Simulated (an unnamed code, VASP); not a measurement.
## SnS2 in two plane-wave programs

Aim: how closely do two programs agree when they are given the same cell, functional and k mesh? The cell is taken from a series of runs on this material, whose earlier steps may have relaxed, scaled, displaced or heated it; both programs get it as it stands.

Method: plane waves, with VASP 6.6.1 beside it; PBEsol with D3(BJ), in the unnamed code.

### Step 1. The starting structure

It takes space group P6_3mc (No. 186, hexagonal). Conventional cell: a = 3.624 Å, b = 3.624 Å, c = 11.182 Å, α = 90.00°, β = 90.00°, γ = 120.00°. Nearest to Sn lie 6 S at 2.56 Å. Nearest to S lie 3 Sn at 2.56 Å. Nearest to S lie 3 Sn at 2.56 Å. Farther neighbours and most contacts between anions are not listed.

### Step 2. The unnamed code: relaxation of cell and atoms, PBEsol with D3(BJ)

The unnamed code runs on its PAW soft_1 files.

The relaxed volume is the usual yardstick between codes: in a stiff, nearly cubic crystal its relative difference is about their pressure difference at one cell divided by the bulk modulus.

input.yaml

```yaml
crystal:
  lattice:
    - [3.6235115471, 0.0, 0.0]
    - [-1.8117557735, 3.1380530507, 0.0]
    - [0.0, 0.0, 11.1819103465]
  atoms:
    - { symbol: Sn, position: [0.3333333333, 0.6666666667, 0.625158583] }
    - { symbol: Sn, position: [0.6666666667, 0.3333333333, 0.125158583] }
    - { symbol: S, position: [0.6666666667, 0.3333333333, 0.756863066] }
    - { symbol: S, position: [0.3333333333, 0.6666666667, 0.256863066] }
    - { symbol: S, position: [0.0, 0.0, -0.0070196489] }
    - { symbol: S, position: [0.0, 0.0, 0.4929803511] }
kpoints:
  mp_grid: { grid: [9, 9, 4] }
hamiltonian:
  xc: pbesol
  dispersion: d3bj
  pseudopotentials: { kind: paw, paw: { folder: soft_1 }, xc_functional: pbe }
scf:
  occupations: { method: gaussian, width: 0.02 }
output:
  forces: true
  stress: true
  eigenvalues: true
  write_density: true
  write_potential: true
  elf: true
  volumetric_format: npy
relax:
  adjacent_minimum: "off"
  f_tol: 0.005
  max_steps: 80
  cell: { stress_tol: 0.05 }
```

The run is started by

```console
$ dft run input.yaml --threads 4 --pin off --max-ram 15360MiB --backend cpu --events-out ev --progress --plain --runs-dir out
```

Numbers of over 12 decimals in the logs are rounded to 6 here.

What it wrote:

```text
Engine: dft, aarch64-unknown-linux-gnu
Pseudopotentials: kind: paw
Pseudopotential: Sn, paw, valence charge 14, recommended cutoff 420 eV (normal), soft_1/Sn.paw
Pseudopotential: S, paw, valence charge 6, recommended cutoff 420 eV (normal), soft_1/S.paw
Functional definition: PBEsol
  exchange = pbesol_x
  correlation = pbesol_c
Crystal: 6 atoms, lattice volume = 127.147 Å³
Basis set: ecut = 420 eV, 2485 PW (Γ), exchange–correlation on 50×50×150 points (8 copies of the dense FFT grid, shifted against one another)
Bands: 32, of which v1, the nominal top of the filled ones, is band 26 counted from 1 (25 counted from 0)
Symmetry: 12 space group operations
Space group: P63mc (ITA 186), of the structure as read, at distance tolerance 5.0e-5 Å
k-points: 36 of 324 (time reversal used)
Non-local potential: Sn, projectors of the file, l = 0: 2, l = 1: 2, l = 2: 2, l = 3: 1
Non-local potential: S, projectors of the file, l = 0: 2, l = 1: 2, l = 2: 1
PAW form: soft (Blöchl's): semilocal exchange-correlation on the pseudo side does not see the compensation charge
PAW frozen core: Sn, regenerated for the run's functional, and the local potential with it (the file was generated under x = pbe(κ = 0.804, μ = 0.219515), c = pbe(β = 0.066725))
PAW frozen core: S, regenerated for the run's functional, and the local potential with it (the file was generated under x = pbe(κ = 0.804, μ = 0.219515), c = pbe(β = 0.066725))
PAW one-centre angular grid: Sn, 590 points (default); XC on 64 Gauss nodes
PAW one-centre angular grid: S, 110 points (default); XC on 64 Gauss nodes
Initial density: superposition of atomic densities (chi_scale 0.1, normalization cell, long waves kept (reshape's long-wave potential 0.06 eV rms))
Initial wavefunctions: pseudopotential atomic-orbital guess
Functional: x = pbesol(κ = 0.804, μ = 0.123457), c = pbesol(β = 0.046)
SCF iter   1: F=—  HF=-15444.010872 eV  |F-HF|=—  |Δ(HF+E_count)|=         —  Δρ=3.19e-2  dr2=1.60e0  ethr=3.10e-3  ⟨swp⟩=8.0  Hψ=5776  notcnv=0
preconditioner: auto → Resta (q_TF=auto, 2.351 Å⁻¹)  ε∞=3.3  [insulator: Δε(μ)=0.930 eV  Ē_g=15.687 eV  σ=0.020 eV  W_gap=1.00  n_scr=38 (ndim 8)  ℏωp=23.7 eV  f_vac=0.001  D(μ)=0.00/eV (n_scr^D=0)  ε∞_Penn≈3.3]
SCF iter   2: F=—  HF=-15443.630842 eV  |F-HF|=—  |Δ(HF+E_count)|=   3.80e-1  Δρ=1.69e-2  dr2=3.64e-1  ethr=3.07e-3  ⟨swp⟩=2.3  Hψ=1636  notcnv=0  defer=64
SCF iter   3: F=—  HF=-15443.560641 eV  |F-HF|=—  |Δ(HF+E_count)|=   7.02e-2  Δρ=3.37e-3  dr2=1.47e-2  ethr=7.01e-4  ⟨swp⟩=2.9  Hψ=1759  notcnv=0  defer=64
SCF iter   4: F=—  HF=-15443.561886 eV  |F-HF|=—  |Δ(HF+E_count)|=   1.25e-3  Δρ=1.23e-3  dr2=4.25e-3  ethr=2.83e-5  ⟨swp⟩=3.9  Hψ=2739  notcnv=0  defer=64
SCF iter   5: F=—  HF=-15443.560626 eV  |F-HF|=—  |Δ(HF+E_count)|=   1.26e-3  Δρ=3.69e-4  dr2=4.56e-4  ethr=8.18e-6  ⟨swp⟩=3.0  Hψ=2039  notcnv=0  defer=64
SCF iter   6: F=—  HF=-15443.560660 eV  |F-HF|=—  |Δ(HF+E_count)|=   3.46e-5  Δρ=2.13e-4  dr2=1.29e-4  ethr=8.76e-7  ⟨swp⟩=2.9  Hψ=2010  notcnv=0  defer=64
SCF iter   7: F=—  HF=-15443.560630 eV  |F-HF|=—  |Δ(HF+E_count)|=   3.03e-5  Δρ=4.96e-5  dr2=5.65e-6  ethr=2.48e-7  ⟨swp⟩=2.0  Hψ=1473  notcnv=0  defer=64
SCF iter   8: F=—  HF=-15443.560627 eV  |F-HF|=—  |Δ(HF+E_count)|=   2.82e-6  Δρ=9.85e-6  dr2=2.98e-7  ethr=1.09e-8  ⟨swp⟩=2.0  Hψ=1596  notcnv=0  defer=64
SCF iter   9: F=-15443.560627 eV  HF=-15443.560627 eV  |F-HF|=1.06e-9  |Δ(HF+E_count)|=   1.86e-8  Δρ=1.13e-6  dr2=2.13e-9  ethr=1.92e-10  ⟨swp⟩=18.8  Hψ=9994  notcnv=0
SCF 1 converged in 9 iterations: F = -15443.560627 eV  dr2 = 2.13e-9
  greatest PAW one-centre occupation: 0.994 electrons in one spin orbital (limit 2), on the Sn atom at site 1 (counted from 0), in its partial waves of l = 2
relax step   1: F+E_penalty+E_count = -15443.56062718 eV  Δ(F+E_penalty+E_count) = +0.000e0 eV  max|allowed force component| = 2.489e-3 eV/Å  Δτ_max = 0.0000 Å  P = -0.002 GPa  Ω = 127.147 Å³  (9 SCF iters, dr2 threshold 1.00e-7 eV, accepted)
Initial density: handed on by an earlier stage of this run
Initial wavefunctions: pseudopotential atomic-orbital guess (no wavefunctions were taken with the density)
iter 1 solved again at ethr=2.66e-6 eV; its pass at ethr=3.10e-3 eV (dr2=1.38e-3 eV) is discarded
SCF iter   1: F=—  HF=-15443.560626 eV  |F-HF|=—  |Δ(HF+E_count)|=         —  Δρ=6.29e-6  dr2=4.76e-8  ethr=2.66e-6  ⟨swp⟩=3.8  Hψ=8904  notcnv=0
eigensolver tolerance schedule: the retry pair's looser diagonalisation over-reported the residual by 29021.16 of it (diagonalisation noise at an unbounded share of the residual, at the tolerance the schedule requests for it); recorded, not acted on — ethr = c·dr2/N_el stays at c = 1.0e-1
preconditioner: auto → Resta (q_TF=auto, 2.351 Å⁻¹)  ε∞=3.3  [insulator: Δε(μ)=0.838 eV  Ē_g=15.551 eV  σ=0.020 eV  W_gap=1.00  n_scr=38 (ndim 8)  ℏωp=23.7 eV  f_vac=0.010  D(μ)=0.00/eV (n_scr^D=0)  ε∞_Penn≈3.3]
SCF iter   2: F=—  HF=-15443.560627 eV  |F-HF|=—  |Δ(HF+E_count)|=   1.02e-6  Δρ=3.59e-6  dr2=1.65e-8  ethr=9.15e-11  ⟨swp⟩=4.8  Hψ=3425  notcnv=0
SCF iter   3: F=—  HF=-15443.560627 eV  |F-HF|=—  |Δ(HF+E_count)|=   3.78e-9  Δρ=2.35e-6  dr2=6.91e-9  ethr=3.18e-11  ⟨swp⟩=1.1  Hψ=1155  notcnv=0
SCF iter   4: F=—  HF=-15443.560627 eV  |F-HF|=—  |Δ(HF+E_count)|=   1.79e-9  Δρ=4.07e-7  dr2=2.14e-10  ethr=1.33e-11  ⟨swp⟩=2.0  Hψ=1580  notcnv=0
SCF iter   5: F=—  HF=-15443.560627 eV  |F-HF|=—  |Δ(HF+E_count)|=  1.31e-10  Δρ=2.87e-7  dr2=6.70e-11  ethr=1.00e-12  ⟨swp⟩=8.2  Hψ=6452  notcnv=0
SCF iter   6: F=—  HF=-15443.560627 eV  |F-HF|=—  |Δ(HF+E_count)|=  7.28e-12  Δρ=2.95e-7  dr2=9.38e-11  ethr=1.00e-12  ⟨swp⟩=7.0  Hψ=5719  notcnv=0
SCF iter   7: F=-15443.560627 eV  HF=-15443.560627 eV  |F-HF|=2.00e-11  |Δ(HF+E_count)|=  2.55e-11  Δρ=1.85e-7  dr2=4.22e-11  ethr=1.00e-12  ⟨swp⟩=5.8  Hψ=5394  notcnv=0
SCF 2 converged in 7 iterations: F = -15443.560627 eV  dr2 = 4.22e-11
  greatest PAW one-centre occupation: 0.994 electrons in one spin orbital (limit 2), on the Sn atom at site 0 (counted from 0), in its partial waves of l = 2
relax step   2: F+E_penalty+E_count = -15443.56062718 eV  Δ(F+E_penalty+E_count) = -4.820e-10 eV  max|allowed force component| = 2.487e-3 eV/Å  Δτ_max = 0.0000 Å  P = -0.002 GPa  Ω = 127.147 Å³  stress off target by 2.49e-2 GPa  SCF on the basis re-selected at this cell (its energy is not comparable with the rows above)  (7 SCF iters)
basis re-selected at this cell: Δ(F+E_penalty+E_count) = -4.820e-10 eV, ΔP = -0.000 GPa vs the last step (what re-selecting the basis moved, of the pressure what is left beyond the Pulay correction that the steps carried, after the strain that the cell walked since its last selection, with what the two solves' SCF thresholds leave and, on support functions, any second-order correction that the steps lacked; it is no  [...]
SCF converged after 7 iterations
Free energy (F): -15443.560627 eV
Harris-Foulkes:  -15443.560627 eV  (|F-HF|=2.00e-11)
Internal energy: -15443.560627 eV  (E = F + TS)
E sigma→0 (E₀):  -15443.560627 eV
Fermi energy:    8.082536 eV
--- Per-component energies (eV) ---
  E_band       = -194.729631
  E_kinetic    = 761.100287
  E_local      = -3194.650094  (includes V_loc(G=0)·N_el)
  E_nonlocal   = 434.076726
  E_hartree    = 1494.141123
  E_xc         = -600.796294
  E_vxc        = -490.723397  (∫ρ·V_xc dr)
  E_paw        = -10965.960909  (= ΣΔE_a)
  E_vpaw       = -692.816003  (= ΣTr[D̂ρ^β])
  E_aug_tail   = 0.000586  (compensation charges beyond the density's cutoff)
  E_ewald      = -3370.455344
  E_disp       = -1.834184  (pairwise vdW)
  E_core_change = 0.817477  (= ΣΔE_core)
  E_smearing   = -0.000000  (= −TS)
  E_closure    = -0.000000  (closes the sum)
  Σ components = -15443.560627   (vs F -15443.560627, Δ=0.00e0)
--- Forces (eV/Å), atoms counted from 1 ---
  atom   1  Sn    -0.00000000    -0.00000000     0.00085131
  atom   2  Sn     0.00000000     0.00000000     0.00085131
  atom   3  S     -0.00000000    -0.00000000     0.00163545
  atom   4  S      0.00000000     0.00000000     0.00163545
  atom   5  S     -0.00000000    -0.00000000    -0.00248667
  atom   6  S      0.00000000     0.00000000    -0.00248667
  max |Σ_I F_I| component: 1.89e-7 eV/Å
--- Stress (GPa, compression-positive) ---
        0.009889       0.000000      -0.000000
       -0.000000       0.009889      -0.000000
       -0.000000      -0.000000      -0.024884
  P = ⅓ Tr σ = -0.0017 GPa (-0.017 kbar)
--- Band table (eV; the first three rows and the last of 36) ---
  k-point 0: bands = [... 22 lower, 6.9520, 7.2137, 7.2137, 7.6553, 9.2803, 10.7467, 10.8556, 11.1142, ... 2 higher]
  k-point 1: bands = [... 22 lower, 7.0181, 7.1875, 7.1875, 7.2067, 9.6343, 10.6035, 10.8879, 11.0670, ... 2 higher]
  k-point 2: bands = [... 22 lower, 7.1156, 7.1156, 7.1156, 7.1156, 10.1953, 10.1953, 10.9710, 10.9710, ... 2 higher]
  k-point 35: bands = [... 22 lower, 6.4615, 6.4615, 6.4719, 6.4719, 9.7752, 9.7752, 13.3203, 13.3203, ... 2 higher]
--- Relaxed structure (1 steps of the walk, 1 accepted, 1 SCFs on fresh bases) ---
  F+E_penalty+E_count = -15443.56062718 eV   max|allowed force component| = 2.487e-3 eV/Å   (the final SCF, on the basis selected at the relaxed cell)
  cell:  # Å, volume = 127.1469 Å³
    - [3.623512, -2.886757492529202e-11, 0.0]
    - [-1.811756, 3.138053, 0.0]
    - [0.0, 0.0, 11.1819103465]
  atoms:
    - { symbol: Sn, position: [0.333333, 0.666667, 0.625159] }
    - { symbol: Sn, position: [0.666667, 0.333333, 0.125159] }
    - { symbol: S, position: [0.666667, 0.333333, 0.756863] }
    - { symbol: S, position: [0.333333, 0.666667, 0.256863066] }
    - { symbol: S, position: [0.0, 0.0, -0.00701965] }
    - { symbol: S, position: [0.0, 0.0, 0.492980] }
```

The job ended after 11 s (4 threads of Arm Neoverse V1, shared host; peak memory 0.46 GiB).

(Part 1 of 2 ends here.)

[Lines on the potential files, build, host, timing and source positions are cut from VASP's logs without a mark.]

[Logs are printed without paths, hosts, clocks, repeated set-up lines and the standing remarks that a program may print on its own settings, such as how far it seeks lower states.]

[Hosts, paths, dates, database ids (printed as entryN), source tags and the programs' standing remarks are cut or masked in the printed files.]

[VASP runs that did not converge can be left out without a line of their own.]
